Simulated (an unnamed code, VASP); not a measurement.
## Cross-check of CdCl2 between VASP and the unnamed code

Wanted: the spread between two codes on one cell, functional and k mesh. The cell is taken from a series of VASP runs on this material, whose earlier steps may have relaxed, scaled or displaced it; both programs get it as it stands.

Main program and level: unnamed code; plane waves, with VASP 6.6.1 beside it; zone-centre phonons at PBEsol.

## 1. Set-up

Symmetry: R-3m, No. 166, trigonal system. Conventional cell: a = 3.850 Å, b = 3.850 Å, c = 17.460 Å, α = 90.00°, β = 90.00°, γ = 120.00°. Nearest to Cd lie 6 Cl at 2.63 Å. Cl has 3 Cd at 2.63 Å nearest. Farther neighbours and most contacts between anions are not listed.

## 2. The unnamed code: zone-centre phonons, PBEsol

The unnamed code runs on its default PAW (the set named soft_2) files.

Second derivatives magnify differences that forces hide, and they need a tight electronic threshold.

Contents of input.yaml:

```yaml
crystal:
  lattice:
    - [1.925000042, 1.111399293, 5.82]
    - [-1.925000042, 1.111399293, 5.82]
    - [0.0, -2.222798585, 5.82]
  atoms:
    - { symbol: Cd, position: [0.0, 0.0, 0.0] }
    - { symbol: Cl, position: [0.2525217022, 0.2525217022, 0.2525217022] }
    - { symbol: Cl, position: [0.7474782978, 0.7474782978, 0.7474782978] }
hamiltonian:
  xc: pbesol
  pseudopotentials: { kind: paw }
kpoints:
  mp_grid: { grid: [12, 12, 12] }
scf:
  occupations: { method: fixed }
phonons:
  method: dfpt
  qpoints: [[0, 0, 0]]
  dielectric: true
  rigid_motions: translations
```

Run with:

```bash
> dft run input.yaml --threads 4 --pin off --max-ram 9216MiB --backend cpu --events-out ev --progress --plain --runs-dir out
```

Numbers of over 12 decimals in the logs are rounded to 6 here.

The program printed:

```text
Engine: dft, x86_64-unknown-linux-gnu
Pseudopotentials: kind: paw
Pseudopotential: Cd, paw, valence charge 20, recommended cutoff 420 eV (normal), Cd.paw
Pseudopotential: Cl, paw, valence charge 7, recommended cutoff 420 eV (normal), Cl.paw
Functional definition: PBEsol
  exchange = pbesol_x
  correlation = pbesol_c
Crystal: 3 atoms, lattice volume = 74.709 Å³
Basis set: ecut = 420 eV, 1465 PW (Γ), exchange–correlation on 90×90×90 points (8 copies of the dense FFT grid, shifted against one another)
Bands: 21, of which v1, the nominal top of the filled ones, is band 17 counted from 1 (16 counted from 0)
Symmetry: 12 space group operations
k-points: 476 of 1728 (irreducible under 2 space group operations, time reversal used)
Non-local potential: Cd, projectors of the file, l = 0: 3, l = 1: 2, l = 2: 2, l = 3: 1
Non-local potential: Cl, projectors of the file, l = 0: 2, l = 1: 2, l = 2: 2
PAW form: soft (Blöchl's): semilocal exchange-correlation on the pseudo side does not see the compensation charge
PAW frozen core: Cd, regenerated for the run's functional, and the local potential with it (the file was generated under x = pbe(κ = 0.804, μ = 0.219515), c = pbe(β = 0.066725))
PAW frozen core: Cl, regenerated for the run's functional, and the local potential with it (the file was generated under x = pbe(κ = 0.804, μ = 0.219515), c = pbe(β = 0.066725))
PAW one-centre angular grid: Cd, 590 points (default); XC on 64 Gauss nodes
PAW one-centre angular grid: Cl, 110 points (default); XC on 64 Gauss nodes
Initial density: superposition of atomic densities (neutral atoms: chi_scale 0, normalization atom), corrected by the library's trained network
Initial wavefunctions: pseudopotential atomic-orbital guess
Functional: x = pbesol(κ = 0.804, μ = 0.123457), c = pbesol(β = 0.046)
SCF iter   1: F=—  HF=-10308.941799 eV  |F-HF|=—  |Δ(HF+E_count)|=         —  Δρ=5.12e-3  dr2=2.47e-2  ethr=1.77e-3  ⟨swp⟩=5.0  Hψ=39019  notcnv=0  defer=948
preconditioner: auto → Resta (q_TF=auto, 2.393 Å⁻¹)  ε∞=4.0  [insulator: Δε(μ)=3.334 eV  Ē_g=12.609 eV  n_scr=22 (ndim 8)  ℏωp=21.9 eV  f_vac=0.137  ε∞_Penn≈4.0]
SCF iter   2: F=—  HF=-10308.935091 eV  |F-HF|=—  |Δ(HF+E_count)|=   6.71e-3  Δρ=1.94e-3  dr2=3.66e-3  ethr=7.25e-5  ⟨swp⟩=2.9  Hψ=20465  notcnv=0  defer=952
SCF iter   3: F=—  HF=-10308.934217 eV  |F-HF|=—  |Δ(HF+E_count)|=   8.74e-4  Δρ=4.69e-4  dr2=1.15e-4  ethr=1.08e-5  ⟨swp⟩=2.0  Hψ=13956  notcnv=0  defer=952
SCF iter   4: F=—  HF=-10308.934258 eV  |F-HF|=—  |Δ(HF+E_count)|=   4.10e-5  Δρ=1.63e-4  dr2=1.91e-5  ethr=3.37e-7  ⟨swp⟩=2.4  Hψ=15523  notcnv=0  defer=300
SCF iter   5: F=—  HF=-10308.934269 eV  |F-HF|=—  |Δ(HF+E_count)|=   1.03e-5  Δρ=3.69e-5  dr2=1.09e-6  ethr=5.60e-8  ⟨swp⟩=2.0  Hψ=15224  notcnv=0
SCF iter   6: F=—  HF=-10308.934280 eV  |F-HF|=—  |Δ(HF+E_count)|=   1.12e-5  Δρ=8.79e-6  dr2=9.14e-8  ethr=3.22e-9  ⟨swp⟩=2.0  Hψ=16184  notcnv=0
SCF iter   7: F=—  HF=-10308.934280 eV  |F-HF|=—  |Δ(HF+E_count)|=   5.86e-8  Δρ=1.76e-6  dr2=3.09e-9  ethr=2.69e-10  ⟨swp⟩=2.0  Hψ=12868  notcnv=0
SCF iter   8: F=—  HF=-10308.934280 eV  |F-HF|=—  |Δ(HF+E_count)|=   4.65e-9  Δρ=5.48e-7  dr2=3.01e-10  ethr=9.10e-12  ⟨swp⟩=2.0  Hψ=16004  notcnv=0
SCF iter   9: F=-10308.934280 eV  HF=-10308.934280 eV  |F-HF|=6.73e-11  |Δ(HF+E_count)|=  4.93e-10  Δρ=1.60e-7  dr2=3.09e-11  ethr=1.00e-12  ⟨swp⟩=8.0  Hψ=57825  notcnv=0
SCF 1 converged in 9 iterations: F = -10308.934280 eV  dr2 = 3.09e-11
  greatest PAW one-centre occupation: 1.000 electrons in one spin orbital (limit 2), on the Cd atom at site 0 (counted from 0), in its partial waves of l = 0
NSCF: frozen V_eff on 5 k-points
DFPT response loops at Γ: preconditioner auto → Resta (q_TF=auto, 2.393 Å⁻¹)  ε∞=4.2 (no band partly filled); β = 1.00, the filter's whole step (`scf.mixing.beta` (0.50) is not read by the response loops at its default; to damp them type it under 1.00, their step now; it binds the ground state too); Broyden in place of MSR1
SCF converged after 9 iterations
Free energy (F): -10308.934280 eV
Harris-Foulkes:  -10308.934280 eV  (|F-HF|=6.73e-11)
Internal energy: -10308.934280 eV  (E = F + TS)
E sigma→0 (E₀):  -10308.934280 eV
Fermi energy:    3.840533 eV
--- Per-component energies (eV) ---
  E_band       = -569.553439
  E_kinetic    = 825.556070
  E_local      = -5040.628389  (includes V_loc(G=0)·N_el)
  E_nonlocal   = 96.562416
  E_hartree    = 2273.922251
  E_xc         = -385.978082
  E_vxc        = -461.889914  (∫ρ·V_xc dr)
  E_paw        = -5299.182793  (= ΣΔE_a)
  E_vpaw       = -536.998194  (= ΣTr[D̂ρ^β])
  E_aug_tail   = 0.000200  (compensation charges beyond the density's cutoff)
  E_ewald      = -2779.684777
  E_core_change = 0.498824  (= ΣΔE_core)
  E_smearing   = -0.000000  (= −TS)
  E_closure    = -0.000000  (closes the sum)
  Σ components = -10308.934280   (vs F -10308.934280, Δ=0.00e0)
--- Band table (eV; the first three rows and the last of 476) ---
  k-point 0: bands = [... 13 lower, 3.1341, 3.6213, 3.6243, 3.6243, 7.2351, 9.7847, 12.6733, 12.6733]
  k-point 1: bands = [... 13 lower, 3.0812, 3.4215, 3.6096, 3.6625, 7.4967, 10.0287, 12.3037, 12.7950]
  k-point 2: bands = [... 13 lower, 2.9297, 3.0142, 3.5794, 3.6320, 8.0845, 10.6029, 11.7857, 13.1077]
  k-point 475: bands = [... 13 lower, 3.0163, 3.0163, 3.7318, 3.7318, 8.3389, 9.8635, 12.9651, 12.9651]
--- Phonons (Γ-DFPT): 4 representative perturbations + reference, on 476 of 1728 k-points (Σ response iterations 12) ---
  k mesh reduced under 2 symmetry operations, with k and −k counted as one. Each operation leaves every solved perturbation unchanged. A smaller set is not considered because the run solves the response to a homogeneous field
  ASR residual: 3.583e-5 → 0.000e0 eV/Å²; symmetrization residual: 4.837e-5 eV/Å²
  ASR residual per site (eV/Å²): 3.58e-5 1.83e-5 1.83e-5
  Γ frequencies (cm⁻¹): 0.00 0.00 0.00 127.06 127.06 150.00 150.00 199.54 219.63
  ε∞ (high-frequency dielectric tensor):
        3.750786    -0.000000     0.000000
       -0.000000     3.750786    -0.000000
        0.000000    -0.000000     3.050773
  ε⁰ (static dielectric tensor: ions relaxed, cell fixed):
        8.478597    -0.000000    -0.000000
       -0.000000     8.478597    -0.000000
       -0.000000    -0.000000     3.928921
  ε⁰ − ε∞ (ionic part):
        4.727810    -0.000000    -0.000000
       -0.000000     4.727810    -0.000000
       -0.000000    -0.000000     0.878148
  softest optical mode at Γ: 127.06 cm⁻¹; the repairs (sum rule, projections) moved no ω² at Γ by more than (1.87 cm⁻¹)²
  Born effective charges Z* (e; rows j = field, columns β = displacement):
    site 0:
         2.65000    0.00000    0.00000
         0.00000    2.65000   -0.00000
        -0.00000   -0.00000    1.51924
    site 1:
        -1.32500    0.00000   -0.00000
         0.00000   -1.32500    0.00000
        -0.00000    0.00000   -0.75962
    site 2:
        -1.32500   -0.00000   -0.00000
        -0.00000   -1.32500    0.00000
         0.00000    0.00000   -0.75962
  Z* charge neutrality: 9.291e-5 e pre-enforcement
  k-mesh period / interband length: 46.2 Å / 1.65 Å = 28.02 at k = (0.0000, 0.0000, 0.0000), direct gap 3.611 eV — 14 or more, which is no proof of convergence
  optical modes at Γ without the LO–TO term, one row a degenerate level:
      ω (cm⁻¹)  modes    IR ((D/Å)²/amu)
        127.06      2             0.0000
        150.00      2             7.4527
        199.54      1             1.2247
        219.63      1             0.0000
  optical modes at Γ + LO–TO along q̂ = [1.0000, 0.0000, 0.0000]:
      ω (cm⁻¹)  modes    IR ((D/Å)²/amu)
        127.06      2             0.0000
        150.00      1             3.7263
[...]
optical modes at Γ + LO–TO along q̂ = [0.0000, 1.0000, 0.0000]:
      ω (cm⁻¹)  modes    IR ((D/Å)²/amu)
[...]
150.00      1             3.7263
        199.54      1             1.2247
        219.63      1             0.0000
        225.53      1             3.7263
  optical modes at Γ + LO–TO along q̂ = [0.0000, 0.0000, 1.0000]:
      ω (cm⁻¹)  modes    IR ((D/Å)²/amu)
        127.06      2             0.0000
        150.00      2             7.4527
        219.63      1             0.0000
        226.45      1             1.2247
--- Phonons (arbitrary-q DFPT): 1 explicit q-point ---
  q = [0, 0, 0] (of the zone-centre solve; hermiticity 7.60e-6, symmetrization 4.48e-6): 0.00 0.00 0.00 127.06 127.06 150.00 150.00 199.54 219.63
  sum rule: each row above includes the acoustic sum rule's correction from the zone centre's row sums; it moved no ω² by more than (0.37 cm⁻¹)²
```

Wall time 3.5 min (4 threads of Intel Xeon at 2.60GHz (Ice Lake), shared host); peak memory 2.8 GiB; 13 min of CPU time.

(Continued in part 2 of 3.)

[Lines on the potential files, build, host, timing and source positions are cut from VASP's logs without a mark.]

[Logs are printed without paths, hosts, clocks, repeated set-up lines and the standing remarks that a program may print on its own settings, such as how far it seeks lower states.]

[Hosts, paths, dates, database ids (printed as entryN), source tags and the programs' standing remarks are cut or masked in the printed files.]
